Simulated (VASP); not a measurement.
# CsK (Fd-3m) in VASP: a series of runs

The runs below take CsK through single point, with PBE.

Program: VASP 6.6.1. These are calculated values, not measurements. Logs are shortened: lines on timing, memory, paths and dates and some standing lists are left out, and cuts for length are marked.

## Step 1: The cell of the first run

The structure is cubic, space group Fd-3m (No. 227). Conventional cell: a = 11.047 Å, b = 11.047 Å, c = 11.047 Å, α = 90.00°, β = 90.00°, γ = 90.00°.

## Step 2: Single point, PBE (84.26 Å³/atom)

INCAR reads:

```
PREC = Accurate
ENCUT = 500
EDIFF = 1E-6
ISMEAR = 0
SIGMA = 0.1
LREAL = False
LASPH = True
NELM = 120
ALGO = Normal
ISIF = 2
LWAVE = False
LCHARG = True
GGA = PE
LELF = True
LVHAR = True
NBANDS = 26
GGA_COMPAT = False
```

KPOINTS reads:

```
Automatic mesh
0
Gamma
  8 8 8
```

POSCAR reads:

```
CsK
1.0
    0.0000000000      5.5234992859      5.5234992859
    5.5234992859      0.0000000000      5.5234992859
    5.5234992859      5.5234992859      0.0000000000
K Cs
2 2
Direct
    0.5000000000      0.5000000000      0.5000000000
    0.7500000000      0.7500000000      0.7500000000
    0.0000000000      0.0000000000      0.0000000000
    0.2500000000      0.2500000000      0.2500000000
```

Potentials or basis: VASP PAW PBE potentials, release 64 (K_sv, Cs_sv).

Started as:

```sh
> cat potpaw_PBE.64/K_sv/POTCAR potpaw_PBE.64/Cs_sv/POTCAR > POTCAR
> mpirun -np 1 vasp_std > vasp.out
```

OUTCAR:

```text
PREC = Accurate
   ENCUT = 500
   EDIFF = 1E-6
   ISMEAR = 0
   LREAL = False
   LASPH = True
   NELM = 120
   ISIF = 2
   GGA = PE

 ion  position               nearest neighbor table
   1  0.500  0.500  0.500-
   2  0.750  0.750  0.750-
   3  0.000  0.000  0.000-
   4  0.250  0.250  0.250-

  LATTYP: Found a face centered cubic cell.
 ALAT       =    11.0469985718

  Lattice vectors:

 A1 = (   0.0000000000,   5.5234992859,   5.5234992859)
 A2 = (   5.5234992859,   0.0000000000,   5.5234992859)
 A3 = (   5.5234992859,   5.5234992859,   0.0000000000)

Analysis of symmetry for initial positions (statically):
=====================================================================
 Subroutine PRICEL returns:
 Original cell was already a primitive cell.

 Routine SETGRP: Setting up the symmetry group for a
 face centered cubic supercell.

 Subroutine GETGRP returns: Found 48 space group operations
 (whereof 24 operations were pure point group operations)
 out of a pool of 48 trial point group operations.

The static configuration has the point symmetry T_d .
 The point group associated with its full space group is O_h .

Analysis of symmetry for dynamics (positions and initial velocities):
=====================================================================
 Subroutine PRICEL returns:
 Original cell was already a primitive cell.

 Routine SETGRP: Setting up the symmetry group for a
 face centered cubic supercell.

 Subroutine GETGRP returns: Found 48 space group operations
 (whereof 24 operations were pure point group operations)
 out of a pool of 48 trial point group operations.

The dynamic configuration has the point symmetry T_d .
 The point group associated with its full space group is O_h .

 Subroutine INISYM returns: Found 48 space group operations
 (whereof 24 operations are pure point group operations),
 and found     1 'primitive' translations

----------------------------------------------------------------------------------------

                                     Primitive cell

  volume of cell :     337.0334

  direct lattice vectors                    reciprocal lattice vectors
[... 87 lines left out ...]
   LSORBIT =      F    spin-orbit coupling
   LASPH  =      T    aspherical Exc in radial PAW
   ENCUT  =  500.0 eV  36.75 Ry    6.06 a.u.  14.24 14.24 14.24*2*pi/ulx,y,z
   NELM   =    120;   NELMIN=  2; NELMDL= -5     # of ELM steps
   EDIFF  = 0.1E-05   stopping-criterion for ELM
   LREAL  =      F    real-space projection
   EDIFFG = 0.1E-04   stopping-criterion for IOM
   NSW    =      0    number of steps for IOM
   IBRION =     -1    ionic relax: 0-MD 1-quasi-New 2-CG
   NFREE  =      0    steps in history (QN), initial steepest desc. (CG)
   ISIF   =      2    stress and relaxation
   ISYM   =      2    0-nonsym 1-usesym 2-fastsym
   POTIM  = 0.5000    time-step for ionic-motion
   TEBEG  =    0.0;   TEEND  =   0.0 temperature during run
   PSTRESS=    0.0 pullay stress
   NELECT =      36.0000    total number of electrons
   NUPDOWN=      -1.0000    fix difference up-down
   EMIN   =  10.00;   EMAX   =-10.00  energy-range for DOS
   EFERMI =   0.00;   METHOD = LEGACY
   ISMEAR =     0;   SIGMA  =   0.10  broadening in eV -4-tet -1-fermi 0-gaus
   EFERMI_NEDOS =   21; number of points for ismear=-14 and -15
   IALGO  =     38    algorithm
   IMIX   =      4    mixing-type and parameters
     AMIX     =   0.40;   BMIX     =  1.00
     AMIX_MAG =   1.60;   BMIX_MAG =  1.00
  volume/ion in A,a.u.               =      84.26       568.60
  Fermi-wavevector in a.u.,A,eV,Ry     =   0.776756  1.467856  8.209077  0.603350
  Thomas-Fermi vector in A             =   1.879301
   LORBIT       =      0    0 simple, 1 ext, 2 COOP (PROOUT), +10 PAW based schemes
   GGA     = PE    functional components
   LHFCALC =     F    Hartree Fock is set to
   AEXX    =    0.0000 exact exchange contribution
   IVDW    =     0    specifies the selected vdW correction
   LEPSILON=     F    determine dielectric tensor
   LRPA    =     F    only Hartree local field effects (RPA)
 non-spin polarized calculation
 Gauss-broadening in eV      SIGMA  =   0.10
  energy-cutoff  :      500.00
  volume of cell :      337.03
 maximum number of plane-waves:      8609
 NGX is ok and might be reduce to    60
   NGX = 29   NGY = 29   NGZ = 29

 number of electron      35.9999996 magnetization

 Free energy of the ion-electron system (eV)
  ---------------------------------------------------
  ext. energy  EPLUGINS =         0.00000000
  ---------------------------------------------------
  free energy    TOTEN  =        -3.75302010 eV

  energy without entropy =       -3.73391621  energy(sigma->0) =       -3.74346815

 E-fermi :   0.5002     XC(G=0):  -5.7971

 val. band max:        0.4581415659   @ k =  -0.2500   0.2500   0.0000
 cond. band min:       0.5066014122   @ k =  -0.2500   0.2500   0.0000
 fundamental gap:      0.0484598463
 Fermi energy:         0.5002117587

 k-point     1 :       0.0000    0.0000    0.0000
  band No.  band energies     occupation
      1     -31.5932      2.00000
      2     -31.5913      2.00000
      3     -23.3178      2.00000
      4     -23.2940      2.00000
      5     -15.0838      2.00000
      6     -15.0838      2.00000
[... 685 lines left out ...]
     25       2.5153      0.00000
     26       2.6171      0.00000

 [... further k-points ...]

------------------------ aborting loop because EDIFF is reached ----------------------------------------

  FORCE on cell =-STRESS in cart. coord.  units (eV):
  Direction    XX          YY          ZZ          XY          YZ          ZX
  --------------------------------------------------------------------------------------
  -------------------------------------------------------------------------------------
  Total        0.5681318      0.5681318      0.5681318      0.0000000      0.0000000      0.0000000
  in kB        2.7007649      2.7007649      2.7007649      0.0000000      0.0000000      0.0000000
  external PRESSURE =       2.7007649 kB  Pullay stress =       0.0000000 kB

 VOLUME and BASIS-vectors are now :
 -----------------------------------------------------------------------------
  energy-cutoff  :      500.00
  volume of cell :      337.03
      direct lattice vectors                 reciprocal lattice vectors
     0.000000000  5.523499286  5.523499286    -0.090522325  0.090522325  0.090522325
     5.523499286  0.000000000  5.523499286     0.090522325 -0.090522325  0.090522325
     5.523499286  5.523499286  0.000000000     0.090522325  0.090522325 -0.090522325

 POSITION                                       TOTAL-FORCE (eV/Angst)
 -----------------------------------------------------------------------------------
      5.52350      5.52350      5.52350        -0.000000     -0.000000     -0.000000
      8.28525      8.28525      8.28525         0.000000      0.000000      0.000000
      0.00000      0.00000      0.00000        -0.000000     -0.000000      0.000000
      2.76175      2.76175      2.76175         0.000000      0.000000      0.000000
 -----------------------------------------------------------------------------------
    total drift:                                0.000000     -0.000000     -0.000000

  FREE ENERGIE OF THE ION-ELECTRON SYSTEM (eV)
  ---------------------------------------------------
  free  energy   TOTEN  =        -3.7530200965 eV

  energy  without entropy=       -3.7339162115  energy(sigma->0) =       -3.74346815
```

Wall time 3.7 min (1 thread of Intel Xeon 8259CL, shared host); peak memory 0.62 GiB.

What came out:

* Free energy: -3.7530 eV
* Pressure: 0.3 GPa
* Band gap on the k mesh: zero (bands 18 and 19 overlap by 1.23 eV)

Caveat: spin-orbit coupling is left out, which moves the levels of the heavy elements.

## Step 3: Single point, PBE (87.04 Å³/atom)

This run uses another cell than the first one, of 87.04 Å³/atom.

INCAR reads:

```
SYSTEM = CsK
  PREC = Accurate
  ENCUT = 500
  EDIFF = 1E-6
  ISMEAR = 0
  SIGMA = 0.1
  LREAL = .False.
  LASPH = .True.
  NELM = 120
  ALGO = Normal
  ISIF = 2
  LWAVE = .False.
  LCHARG = .False.
  GGA = PE
  NBANDS = 26
  GGA_COMPAT = .False.
```

KPOINTS reads:

```
Automatic mesh
0
Gamma
  8 8 8
  0 0 0
```

POSCAR reads:

```
CsK
1.0
    0.0000000000      5.5835420257      5.5835420257
    5.5835420257      0.0000000000      5.5835420257
    5.5835420257      5.5835420257      0.0000000000
K Cs
2 2
Direct
    0.5000000000      0.5000000000      0.5000000000
    0.7500000000      0.7500000000      0.7500000000
    0.0000000000      0.0000000000      0.0000000000
    0.2500000000      0.2500000000      0.2500000000
```

Potentials or basis: VASP PAW PBE potentials, release 64 (K_sv, Cs_sv).

Started as:

```sh
> cat potpaw_PBE.64/K_sv/POTCAR potpaw_PBE.64/Cs_sv/POTCAR > POTCAR
> mpirun -np 1 vasp_std > vasp.out
```

Run time: 3.4 min. Hardware: 1 thread of Intel Xeon 8259CL, shared host; peak memory 0.62 GiB.

The run converged. Its results:

```
Free energy            : -3.7689 eV
Pressure               : 0.2 GPa
Band gap on the k mesh : zero (bands 18 and 19 overlap by 1.26 eV)
```

Levels at points of the mesh, in eV from the Fermi level:
```tsv
k point	band 14	band 15	band 16	band 17	band 18	band 19	band 20	band 21	band 22	band 23
(0.00, 0.00, 0.00)	-10.58	-10.58	-10.58	-1.96	0.95	0.95	1.11	1.11	1.11	1.21
(0.50, 0.00, 0.00)	-10.58	-10.57	-10.57	-0.89	-0.88	0.68	0.68	1.35	1.41	1.41
(0.50, 0.50, 0.00)	-10.64	-10.55	-10.55	-0.59	-0.59	0.22	0.22	0.85	0.85	2.00
```

Caveat: spin-orbit coupling is left out, which moves the levels of the heavy elements.

## Step 4: Single point, PBE (89.81 Å³/atom)

This run uses another cell than the first one, of 89.81 Å³/atom.

INCAR reads:

```
SYSTEM = CsK
PREC = Accurate ; ENCUT = 500
EDIFF = 1E-6 ; ISMEAR = 0
SIGMA = 0.1 ; LREAL = .False.
LASPH = .True. ; NELM = 120
ALGO = Normal ; ISIF = 2
LWAVE = .False. ; LCHARG = .True.
GGA = PE ; LELF = .True.
LVHAR = .True. ; NBANDS = 26
GGA_COMPAT = .False.
```

KPOINTS is that of step 3.

POSCAR reads:

```
CsK
1.0
    0.0000000000      5.6423204717      5.6423204717
    5.6423204717      0.0000000000      5.6423204717
    5.6423204717      5.6423204717      0.0000000000
K Cs
2 2
Direct
    0.5000000000      0.5000000000      0.5000000000
    0.7500000000      0.7500000000      0.7500000000
    0.0000000000      0.0000000000      0.0000000000
    0.2500000000      0.2500000000      0.2500000000
```

Started as:

```sh
> cat potpaw_PBE.64/K_sv/POTCAR potpaw_PBE.64/Cs_sv/POTCAR > POTCAR
> mpirun -np 1 vasp_std > vasp.out
```

Run time: 3.6 min. Hardware: 1 thread of Intel Xeon 8259CL, shared host; peak memory 0.63 GiB.

It converged, with:

* Free energy: -3.7777 eV
* Pressure: 0.1 GPa
* Band gap on the k mesh: zero (bands 18 and 19 overlap by 1.28 eV)

Levels at points of the mesh, in eV from the Fermi level:
| k point | band 14 | band 15 | band 16 | band 17 | band 18 | band 19 | band 20 | band 21 | band 22 | band 23 |
| --- | --- | --- | --- | --- | --- | --- | --- | --- | --- | --- |
| (0.00, 0.00, 0.00) | -10.59 | -10.59 | -10.59 | -1.92 | 0.97 | 0.97 | 1.11 | 1.11 | 1.11 | 1.20 |
| (0.50, 0.00, 0.00) | -10.60 | -10.58 | -10.58 | -0.88 | -0.87 | 0.69 | 0.69 | 1.34 | 1.39 | 1.39 |
| (0.50, 0.50, 0.00) | -10.65 | -10.57 | -10.57 | -0.59 | -0.59 | 0.22 | 0.22 | 0.83 | 0.83 | 2.00 |

Caveat: spin-orbit coupling is left out, which moves the levels of the heavy elements.

## Step 5: Single point, PBE

This run uses another cell than the first one, of 92.59 Å³/atom.

INCAR reads:

```
PREC = Accurate
ENCUT = 500
EDIFF = 1E-6
ISMEAR = 0
SIGMA = 0.1
LREAL = F
LASPH = T
NELM = 120
ALGO = Normal
ISIF = 2
LWAVE = F
LCHARG = F
GGA = PE
NBANDS = 26
GGA_COMPAT = F
```

KPOINTS reads:

```
regular mesh
0
Gamma
  8 8 8
```

POSCAR reads:

```
CsK
1.0
    0.0000000000      5.6998991472      5.6998991472
    5.6998991472      0.0000000000      5.6998991472
    5.6998991472      5.6998991472      0.0000000000
K Cs
2 2
Direct
    0.5000000000      0.5000000000      0.5000000000
    0.7500000000      0.7500000000      0.7500000000
    0.0000000000      0.0000000000      0.0000000000
    0.2500000000      0.2500000000      0.2500000000
```

Started as:

```sh
> cat potpaw_PBE.64/K_sv/POTCAR potpaw_PBE.64/Cs_sv/POTCAR > POTCAR
> mpirun -np 1 vasp_std > vasp.out
```

It took 3.4 min on 1 thread of Intel Xeon 8259CL, shared host; peak memory 0.63 GiB.

The run converged. Its results:

```yaml
Free_energy: -3.7805 eV
Pressure: 0.0 GPa
Band_gap_on_the_k_mesh: zero (bands 18 and 19 overlap by 1.31 eV)
```

Levels at points of the mesh, in eV from the Fermi level:
| k point | band 15 | band 16 | band 17 | band 18 | band 19 | band 20 | band 21 | band 22 |
| --- | --- | --- | --- | --- | --- | --- | --- | --- |
| (0.00, 0.00, 0.00) | -10.61 | -10.61 | -1.89 | 0.99 | 0.99 | 1.10 | 1.10 | 1.10 |
| (0.50, 0.00, 0.00) | -10.60 | -10.60 | -0.86 | -0.86 | 0.70 | 0.70 | 1.32 | 1.38 |
| (0.50, 0.50, 0.00) | -10.59 | -10.59 | -0.58 | -0.58 | 0.23 | 0.23 | 0.80 | 0.80 |

Caveat: spin-orbit coupling is left out, which moves the levels of the heavy elements.

## Step 6: Overview

| cell | gap on the mesh (eV) | pressure (GPa) |
| --- | --- | --- |
| a = 7.811 Å, angles 60.0°, 4 atoms | none | 0.3 |
| a = 7.896 Å, angles 60.0°, 4 atoms | none | 0.2 |
| a = 7.979 Å, angles 60.0°, 4 atoms | none | 0.1 |
| a = 8.061 Å, angles 60.0°, 4 atoms | none | 0.0 |

Alike in all rows: task single point; level PBE; potentials or basis VASP PAW PBE potentials, release 64 (K_sv, Cs_sv); no spin polarisation; k mesh 8 × 8 × 8; cutoff (eV) 500; smearing gaussian 0.1 eV.

Caveats: spin-orbit coupling is left out, which moves the levels of the heavy elements.

Absolute energies hang on the potentials; compare differences alone.

The gap in the log of VASP goes by the Fermi energy; the results here count the filled bands.